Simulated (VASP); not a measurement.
# BiPt (P6_3/mmc) in VASP: notebook

BiPt is run at these levels: r2SCAN; tasks: relaxation of shape and atoms at fixed volume.

Everything below comes from runs of VASP 6.6.1. Logs are shortened: lines on timing, memory, paths and dates and some standing lists are left out, and cuts for length are marked.

### Step 1. The cell of the first run

The structure is hexagonal, space group P6_3/mmc (No. 194). Conventional cell: a = 4.471 Å, b = 4.471 Å, c = 5.634 Å, α = 90.00°, β = 90.00°, γ = 120.00°. Within 3.9 Å of Bi (site symmetry -6m2) lie 6 Pt at 2.94 Å and 6 Bi at 3.82 Å. Pt (site symmetry -3m) has 2 Pt at 2.82 Å and 6 Bi at 2.94 Å within 3.7 Å.

### Step 2. Relaxation of shape and atoms at fixed volume, r2SCAN (24.39 Å³/atom)

The input, POSCAR:

```
BiPt
1.0
    4.4711989842      0.0000000000      0.0000000000
   -2.2355994921      3.8721719057      0.0000000000
    0.0000000000      0.0000000000      5.6343249330
Bi Pt
2 2
Direct
    0.3333333333      0.6666666667      0.2500000000
    0.6666666667      0.3333333333      0.7500000000
    0.0000000000      0.0000000000      0.0000000000
    0.0000000000      0.0000000000      0.5000000000
```

The input, INCAR.step1:

```
ALGO     = Normal         # electronic algorithm
EDIFF    = 1E-5           # SCF threshold, eV
EDIFFG   = -0.005         # ionic threshold
ENCUT    = 550            # plane-wave cutoff, eV
GGA      = PE             # functional
GGA_COMPAT= False        
IBRION   = 2              # ionic algorithm
ISIF     = 3              # what is computed and relaxed
ISMEAR   = 0              # smearing method
KPAR     = 4            
LASPH    = True           # aspherical terms in the spheres
LCHARG   = False          # write CHGCAR
LREAL    = False          # projectors in reciprocal space
LWAVE    = True           # write WAVECAR
NELM     = 120            # most SCF steps
NELMIN   = 4            
NSW      = 100            # ionic steps
PREC     = Accurate       # precision mode
SIGMA    = 0.1            # smearing width, eV
```

The input, INCAR.step2:

```
ALGO     = Normal         # electronic algorithm
EDIFF    = 1E-7           # SCF threshold, eV
EDIFFG   = -0.01          # ionic threshold
ENCUT    = 550            # plane-wave cutoff, eV
GGA_COMPAT= False        
IBRION   = 2              # ionic algorithm
ISIF     = 4              # what is computed and relaxed
ISMEAR   = 0              # smearing method
ISTART   = 1            
KPAR     = 4            
LASPH    = True           # aspherical terms in the spheres
LCHARG   = False          # write CHGCAR
LMIXTAU  = True         
LREAL    = False          # projectors in reciprocal space
LWAVE    = False          # write WAVECAR
METAGGA  = R2SCAN         # meta-GGA
NELM     = 120            # most SCF steps
NELMIN   = 4            
NSW      = 50             # ionic steps
PREC     = Accurate       # precision mode
SIGMA    = 0.1            # smearing width, eV
```

The input, KPOINTS:

```
k-points
0
Gamma
  12 12 8
```

Potentials or basis: VASP PAW PBE potentials, release 64 (Bi_d, Pt).

On the command line:

```
cat potpaw_PBE.64/Bi_d/POTCAR potpaw_PBE.64/Pt/POTCAR > POTCAR
cp INCAR.step1 INCAR
mpirun -np 4 vasp_std > vasp.out
cp INCAR.step2 INCAR
mpirun -np 4 vasp_std > vasp.out
```

OUTCAR:

```text
EDIFF = 1E-7
   EDIFFG = -0.01
   ENCUT = 550
   IBRION = 2
   ISIF = 4
   ISMEAR = 0
   ISTART = 1
   LASPH = True
   LREAL = False
   METAGGA = R2SCAN
   NELM = 120
   NELMIN = 4
   NSW = 50
   PREC = Accurate

 ion  position               nearest neighbor table
   1  0.333  0.667  0.250-   3 2.94   4 2.94   3 2.94   4 2.94   3 2.94   4 2.94   2 3.82   2 3.82
                             2 3.82   2 3.82   2 3.82   2 3.82
   2  0.667  0.333  0.750-   3 2.94   4 2.94   3 2.94   4 2.94   3 2.94   4 2.94   1 3.82   1 3.82
                             1 3.82   1 3.82   1 3.82   1 3.82
   3  0.000  0.000  0.000-   4 2.82   4 2.82   1 2.94   2 2.94   2 2.94   1 2.94   2 2.94   1 2.94

   4  0.000  0.000  0.500-   3 2.82   3 2.82   1 2.94   2 2.94   2 2.94   1 2.94   2 2.94   1 2.94

  LATTYP: Found a hexagonal cell.
 ALAT       =     4.4711989842
 C/A-ratio  =     1.2601373710

  Lattice vectors:

 A1 = (   4.4711989842,   0.0000000000,   0.0000000000)
 A2 = (  -2.2355994921,   3.8721719057,   0.0000000000)
 A3 = (   0.0000000000,   0.0000000000,   5.6343249330)

Analysis of symmetry for initial positions (statically):
=====================================================================
 Subroutine PRICEL returns:
 Original cell was already a primitive cell.

 Routine SETGRP: Setting up the symmetry group for a
 hexagonal supercell.

 Subroutine GETGRP returns: Found 24 space group operations
 (whereof 12 operations were pure point group operations)
 out of a pool of 24 trial point group operations.

The static configuration has the point symmetry D_3d.
 The point group associated with its full space group is D_6h.

Analysis of symmetry for dynamics (positions and initial velocities):
=====================================================================
 Subroutine PRICEL returns:
 Original cell was already a primitive cell.

 Routine SETGRP: Setting up the symmetry group for a
 hexagonal supercell.

 Subroutine GETGRP returns: Found 24 space group operations
 (whereof 12 operations were pure point group operations)
 out of a pool of 24 trial point group operations.

The dynamic configuration has the point symmetry D_3d.
 The point group associated with its full space group is D_6h.

 Subroutine INISYM returns: Found 24 space group operations
 (whereof 12 operations are pure point group operations),
 and found     1 'primitive' translations

----------------------------------------------------------------------------------------

                                     Primitive cell

[... 105 lines left out ...]
   NELECT =      50.0000    total number of electrons
   NUPDOWN=      -1.0000    fix difference up-down
   EMIN   =  10.00;   EMAX   =-10.00  energy-range for DOS
   EFERMI =   0.00;   METHOD = LEGACY
   ISMEAR =     0;   SIGMA  =   0.10  broadening in eV -4-tet -1-fermi 0-gaus
   EFERMI_NEDOS =   21; number of points for ismear=-14 and -15
   IALGO  =     38    algorithm
   IMIX   =      4    mixing-type and parameters
     AMIX     =   0.40;   BMIX     =  1.00
     AMIX_MAG =   1.60;   BMIX_MAG =  1.00
  volume/ion in A,a.u.               =      24.39       164.57
  Fermi-wavevector in a.u.,A,eV,Ry     =   1.310161  2.475845 23.354697  1.716522
  Thomas-Fermi vector in A             =   2.440710
   LORBIT       =      0    0 simple, 1 ext, 2 COOP (PROOUT), +10 PAW based schemes
   METAGGA = R2SCAN    functional components
   LHFCALC =     F    Hartree Fock is set to
   AEXX    =    0.0000 exact exchange contribution
   IVDW    =     0    specifies the selected vdW correction
   LEPSILON=     F    determine dielectric tensor
   LRPA    =     F    only Hartree local field effects (RPA)
 conjugate gradient relaxation of ions
 non-spin polarized calculation
 Gauss-broadening in eV      SIGMA  =   0.10
  energy-cutoff  :      550.00
  volume of cell :       97.55
 maximum number of plane-waves:      2895
 NGX is ok and might be reduce to    36
   NGX = 17   NGY = 17   NGZ = 21

--------------------------------------- Ionic step        1  -------------------------------------------

 number of electron      50.0000013 magnetization

 Free energy of the ion-electron system (eV)
  ---------------------------------------------------
  ext. energy  EPLUGINS =         0.00000000
  ---------------------------------------------------
  free energy    TOTEN  =      -221.01783121 eV

  energy without entropy =     -221.00871174  energy(sigma->0) =     -221.01327148

------------------------ aborting loop because EDIFF is reached ----------------------------------------

  FORCE on cell =-STRESS in cart. coord.  units (eV):
  Direction    XX          YY          ZZ          XY          YZ          ZX
  --------------------------------------------------------------------------------------
  -------------------------------------------------------------------------------------
  Total       -3.4821806     -3.4821806     -3.6901517      0.0000000      0.0000000      0.0000000
  in kB      -57.1927993    -57.1927993    -60.6086052      0.0000000      0.0000000      0.0000000
  external PRESSURE =     -58.3314013 kB  Pullay stress =       0.0000000 kB
[... 63 lines left out ...]
--------------------------------------- Ionic step        3  -------------------------------------------

 number of electron      50.0000011 magnetization

 Free energy of the ion-electron system (eV)
  ---------------------------------------------------
  ext. energy  EPLUGINS =         0.00000000
  ---------------------------------------------------
  free energy    TOTEN  =      -221.01808077 eV

  energy without entropy =     -221.00901738  energy(sigma->0) =     -221.01354908

 E-fermi :   8.0003     XC(G=0): -11.8068

 val. band max:        7.9801284778   @ k =   0.3333   0.0833   0.5000
 cond. band min:       8.0040388113   @ k =   0.2500   0.0833   0.0000
 fundamental gap:      0.0239103335
 Fermi energy:         8.0002854904

 k-point     1 :       0.0000    0.0000    0.0000
  band No.  band energies     occupation
      1     -15.6712      2.00000
      2     -15.6712      2.00000
      3     -15.6389      2.00000
      4     -15.6294      2.00000
      5     -15.6294      2.00000
      6     -15.6239      2.00000
[... 781 lines left out ...]
     29      11.5090      0.00000
     30      12.4364      0.00000

 [... further k-points ...]

------------------------ aborting loop because EDIFF is reached ----------------------------------------

  FORCE on cell =-STRESS in cart. coord.  units (eV):
  Direction    XX          YY          ZZ          XY          YZ          ZX
  --------------------------------------------------------------------------------------
  -------------------------------------------------------------------------------------
  Total       -3.5345225     -3.5345225     -3.5382620     -0.0000000     -0.0000000      0.0000000
  in kB      -58.0524850    -58.0524850    -58.1139046     -0.0000000     -0.0000000      0.0000000
  external PRESSURE =     -58.0729582 kB  Pullay stress =       0.0000000 kB
[... 19 lines left out ...]
  FREE ENERGIE OF THE ION-ELECTRON SYSTEM (eV)
  ---------------------------------------------------
  free  energy   TOTEN  =      -221.0180807744 eV

  energy  without entropy=     -221.0090173785  energy(sigma->0) =     -221.01354908

 reached required accuracy - stopping structural energy minimisation
```

Wall time 13 min (4 MPI ranks of Intel Xeon 6975P-C (Granite Rapids), shared host); peak memory 0.45 GiB.

Results:

* Free energy: -221.0181 eV
* Energy gained by relaxing: 0.1 meV/atom
* Ionic steps: 3
* Pressure after relaxing: -5.8 GPa
* Band gap on the k mesh: zero (bands 25 and 26 overlap by 3.81 eV)

Step by step:
```tsv
step	energy change (eV)	largest force (eV/Å)	pressure (GPa)	volume (Å³)
1	0.0000	0.0000	-5.83	97.55
2	-0.0002	0.0000	-5.81	97.55
3	-0.0002	0.0000	-5.81	97.55
```

Final structure:
```cif
data_structure
_symmetry_space_group_name_H-M 'P 1'
_symmetry_Int_Tables_number 1
_cell_length_a 4.4764
_cell_length_b 4.4764
_cell_length_c 5.6213
_cell_angle_alpha 90.000
_cell_angle_beta 90.000
_cell_angle_gamma 120.000
_cell_volume 97.55
loop_
_atom_site_label
_atom_site_type_symbol
_atom_site_fract_x
_atom_site_fract_y
_atom_site_fract_z
_atom_site_occupancy
Bi1 Bi 0.33333 0.66667 0.25000 1
Bi2 Bi 0.66667 0.33333 0.75000 1
Pt1 Pt 0.00000 0.00000 0.00000 1
Pt2 Pt 0.00000 0.00000 0.50000 1
```

Levels at points of the mesh, in eV from the Fermi level:
| k point | band 23 | band 24 | band 25 | band 26 | band 27 | band 28 |
| --- | --- | --- | --- | --- | --- | --- |
| (0.00, 0.00, 0.00) | 0.22 | 0.22 | 1.01 | 1.36 | 2.54 | 2.72 |
| (0.50, 0.00, 0.00) | -2.21 | -1.69 | -1.58 | -1.52 | 2.11 | 4.26 |
| (0.00, 0.00, 0.50) | -1.74 | -1.74 | 2.29 | 2.29 | 2.29 | 2.29 |
| (0.50, 0.00, 0.50) | -2.56 | -2.56 | 0.66 | 0.66 | 1.09 | 1.09 |

Caveat: the PAW data sets were made with another functional, which shifts forces and pressure a little; spin-orbit coupling is left out, which moves the levels of the heavy elements.

### Step 3. Relaxation of shape and atoms at fixed volume, r2SCAN (21.63 Å³/atom)

This run uses another cell than the first one, of 21.63 Å³/atom.

The input, POSCAR:

```
BiPt
1.0
    4.2853115815      0.0000000000      0.0000000000
   -2.1426557908      3.7111886927      0.0000000000
    0.0000000000      0.0000000000      5.4393507448
Bi Pt
2 2
Direct
    0.3333333333      0.6666666667      0.2500000000
    0.6666666667      0.3333333333      0.7500000000
    0.0000000000      0.0000000000      0.0000000000
    0.0000000000      0.0000000000      0.5000000000
```

The input, INCAR.step1:

```
ALGO = Normal
EDIFF = 1E-5
EDIFFG = -0.005
ENCUT = 550
GGA = PE
GGA_COMPAT = F
IBRION = 2
ISIF = 3
ISMEAR = 0
KPAR = 4
LASPH = T
LCHARG = F
LREAL = F
LWAVE = T
NELM = 120
NELMIN = 4
NSW = 100
PREC = Accurate
SIGMA = 0.1
```

The input, INCAR.step2:

```
ALGO = Normal
EDIFF = 1E-7
EDIFFG = -0.01
ENCUT = 550
GGA_COMPAT = F
IBRION = 2
ISIF = 4
ISMEAR = 0
ISTART = 1
KPAR = 4
LASPH = T
LCHARG = F
LMIXTAU = T
LREAL = F
LWAVE = F
METAGGA = R2SCAN
NELM = 120
NELMIN = 4
NSW = 50
PREC = Accurate
SIGMA = 0.1
```

KPOINTS is that of step 2.

Potentials or basis: VASP PAW PBE potentials, release 64 (Bi_d, Pt).

On the command line:

```
cat potpaw_PBE.64/Bi_d/POTCAR potpaw_PBE.64/Pt/POTCAR > POTCAR
cp INCAR.step1 INCAR
mpirun -np 4 vasp_std > vasp.out
cp INCAR.step2 INCAR
mpirun -np 4 vasp_std > vasp.out
```

Run time: 5.5 min. Hardware: 4 MPI ranks of Intel Xeon 6975P-C (Granite Rapids), shared host; peak memory 0.4 GiB.

It converged, with:

- Free energy: -220.9668 eV
- Energy gained by relaxing: 0.1 meV/atom
- Ionic steps: 2
- Pressure after relaxing: 9.0 GPa
- Band gap on the k mesh: zero (bands 25 and 26 overlap by 4.36 eV)

The path:
```
step  energy change (eV)  largest force (eV/Å)  pressure (GPa)  volume (Å³)
   1              0.0000                0.0000            8.99        86.51
   2             -0.0003                0.0000            8.95        86.51
```

Final structure:
```
Bi Pt
1.0
     4.28018    0.00000    0.00000
    -2.14009    3.70675    0.00000
     0.00000    0.00000    5.45240
Bi Pt
2 2
Direct
  0.33333 0.66667 0.25000
  0.66667 0.33333 0.75000
  0.00000 0.00000 0.00000
  0.00000 0.00000 0.50000
```

Levels at points of the mesh, in eV from the Fermi level:
```
           k point  band 21  band 22  band 23  band 24  band 25  band 26  band 27  band 28  band 29  band 30
(0.00, 0.00, 0.00)    -1.95    -1.95     0.22     0.22     1.13     2.36     2.52     3.03     3.80     3.80
(0.50, 0.00, 0.00)    -2.88    -2.88    -2.59    -2.08    -1.92    -1.37     2.37     4.60     4.61     4.92
(0.00, 0.00, 0.50)    -3.52    -3.52    -1.64    -1.64     2.62     2.62     2.62     2.62     5.26     5.26
(0.50, 0.00, 0.50)    -3.22    -3.22    -3.04    -3.04     0.66     0.66     1.44     1.44     4.81     4.81
```

Caveat: the PAW data sets were made with another functional, which shifts forces and pressure a little; spin-orbit coupling is left out, which moves the levels of the heavy elements.

### Step 4. Relaxation of shape and atoms at fixed volume, r2SCAN (25.31 Å³/atom)

This run uses another cell than the first one, of 25.31 Å³/atom.

The input, POSCAR:

```
BiPt
1.0
    4.5342579814      0.0000000000      0.0000000000
   -2.2671289907      3.9267825992      0.0000000000
    0.0000000000      0.0000000000      5.6854422529
Bi Pt
2 2
Direct
    0.3333333333      0.6666666667      0.2500000000
    0.6666666667      0.3333333333      0.7500000000
    0.0000000000      0.0000000000      0.0000000000
    0.0000000000      0.0000000000      0.5000000000
```

The input, INCAR.step1:

```
SYSTEM = BiPt
ALGO = Normal
EDIFF = 1E-5
EDIFFG = -0.005
ENCUT = 550
GGA = PE
GGA_COMPAT = .False.
IBRION = 2
ISIF = 3
ISMEAR = 0
KPAR = 4
LASPH = .True.
LCHARG = .False.
LREAL = .False.
LWAVE = .True.
NELM = 120
NELMIN = 4
NSW = 100
PREC = Accurate
SIGMA = 0.1
```

The input, INCAR.step2:

```
SYSTEM = BiPt
ALGO = Normal
EDIFF = 1E-7
EDIFFG = -0.01
ENCUT = 550
GGA_COMPAT = .False.
IBRION = 2
ISIF = 4
ISMEAR = 0
ISTART = 1
KPAR = 4
LASPH = .True.
LCHARG = .False.
LMIXTAU = .True.
LREAL = .False.
LWAVE = .False.
METAGGA = R2SCAN
NELM = 120
NELMIN = 4
NSW = 50
PREC = Accurate
SIGMA = 0.1
```

The input, KPOINTS:

```
k-points
0
Gamma
  12 12 8
  0 0 0
```

On the command line:

```
cat potpaw_PBE.64/Bi_d/POTCAR potpaw_PBE.64/Pt/POTCAR > POTCAR
cp INCAR.step1 INCAR
mpirun -np 4 vasp_std > vasp.out
cp INCAR.step2 INCAR
mpirun -np 4 vasp_std > vasp.out
```

Run time: 7.4 min. Hardware: 4 MPI ranks of Intel Xeon 6975P-C (Granite Rapids), shared host; peak memory 0.45 GiB.

It converged, with:

```
Free energy               : -220.8507 eV
Energy gained by relaxing : 0.0 meV/atom
Ionic steps               : 2
Pressure after relaxing   : -8.8 GPa
Band gap on the k mesh    : zero (bands 25 and 26 overlap by 3.68 eV)
```

Stress tensor (GPa, compression positive):
```
-8.74  0.00  0.00
 0.00 -8.74  0.00
 0.00  0.00 -8.84
```

Step by step:
```csv
step,energy change (eV),largest force (eV/Å),pressure (GPa),volume (Å³)
1,0.0000,0.0000,-8.79,101.23
2,-0.0002,0.0000,-8.77,101.23
```

Final structure:
```yaml
crystal:
  lattice:
    - [4.53737, 0.00000, 0.00000]
    - [-2.26869, 3.92948, 0.00000]
    - [0.00000, 0.00000, 5.67765]
  atoms:
    - { symbol: Bi, position: [0.33333, 0.66667, 0.25000] }
    - { symbol: Bi, position: [0.66667, 0.33333, 0.75000] }
    - { symbol: Pt, position: [0.00000, 0.00000, 0.00000] }
    - { symbol: Pt, position: [0.00000, 0.00000, 0.50000] }
```

Levels at points of the mesh, in eV from the Fermi level:
| k point | band 21 | band 22 | band 23 | band 24 | band 25 | band 26 | band 27 | band 28 | band 29 | band 30 |
| --- | --- | --- | --- | --- | --- | --- | --- | --- | --- | --- |
| (0.00, 0.00, 0.00) | -1.50 | -1.50 | 0.22 | 0.22 | 0.97 | 1.10 | 2.55 | 2.63 | 3.08 | 3.08 |
| (0.50, 0.00, 0.00) | -2.30 | -2.20 | -2.10 | -1.59 | -1.55 | -1.49 | 2.02 | 4.07 | 4.23 | 4.29 |
| (0.00, 0.00, 0.50) | -2.77 | -2.77 | -1.77 | -1.77 | 2.19 | 2.19 | 2.19 | 2.19 | 4.23 | 4.23 |
| (0.50, 0.00, 0.50) | -2.54 | -2.54 | -2.43 | -2.43 | 0.66 | 0.66 | 1.00 | 1.00 | 4.31 | 4.31 |

Caveat: the PAW data sets were made with another functional, which shifts forces and pressure a little; spin-orbit coupling is left out, which moves the levels of the heavy elements.

### Step 5. Overview

| cell | gap on the mesh (eV) | pressure (GPa) |
| --- | --- | --- |
| relaxed from a = 4.471, b = 4.471, c = 5.634 Å, angles 90.0, 90.0, 120.0°, 4 atoms | none | -5.8 |
| relaxed from a = 4.285, b = 4.285, c = 5.439 Å, angles 90.0, 90.0, 120.0°, 4 atoms | none | 9.0 |
| relaxed from a = 4.534, b = 4.534, c = 5.685 Å, angles 90.0, 90.0, 120.0°, 4 atoms | none | -8.8 |

Alike in all rows: task relaxation of shape and atoms at fixed volume; level r2SCAN; potentials or basis VASP PAW PBE potentials, release 64 (Bi_d, Pt); no spin polarisation; k mesh 12 × 12 × 8; cutoff (eV) 550; smearing gaussian 0.1 eV.

Caveats: the PAW data sets were made with another functional, which shifts forces and pressure a little; spin-orbit coupling is left out, which moves the levels of the heavy elements.

Absolute energies hang on the potentials; compare differences alone.
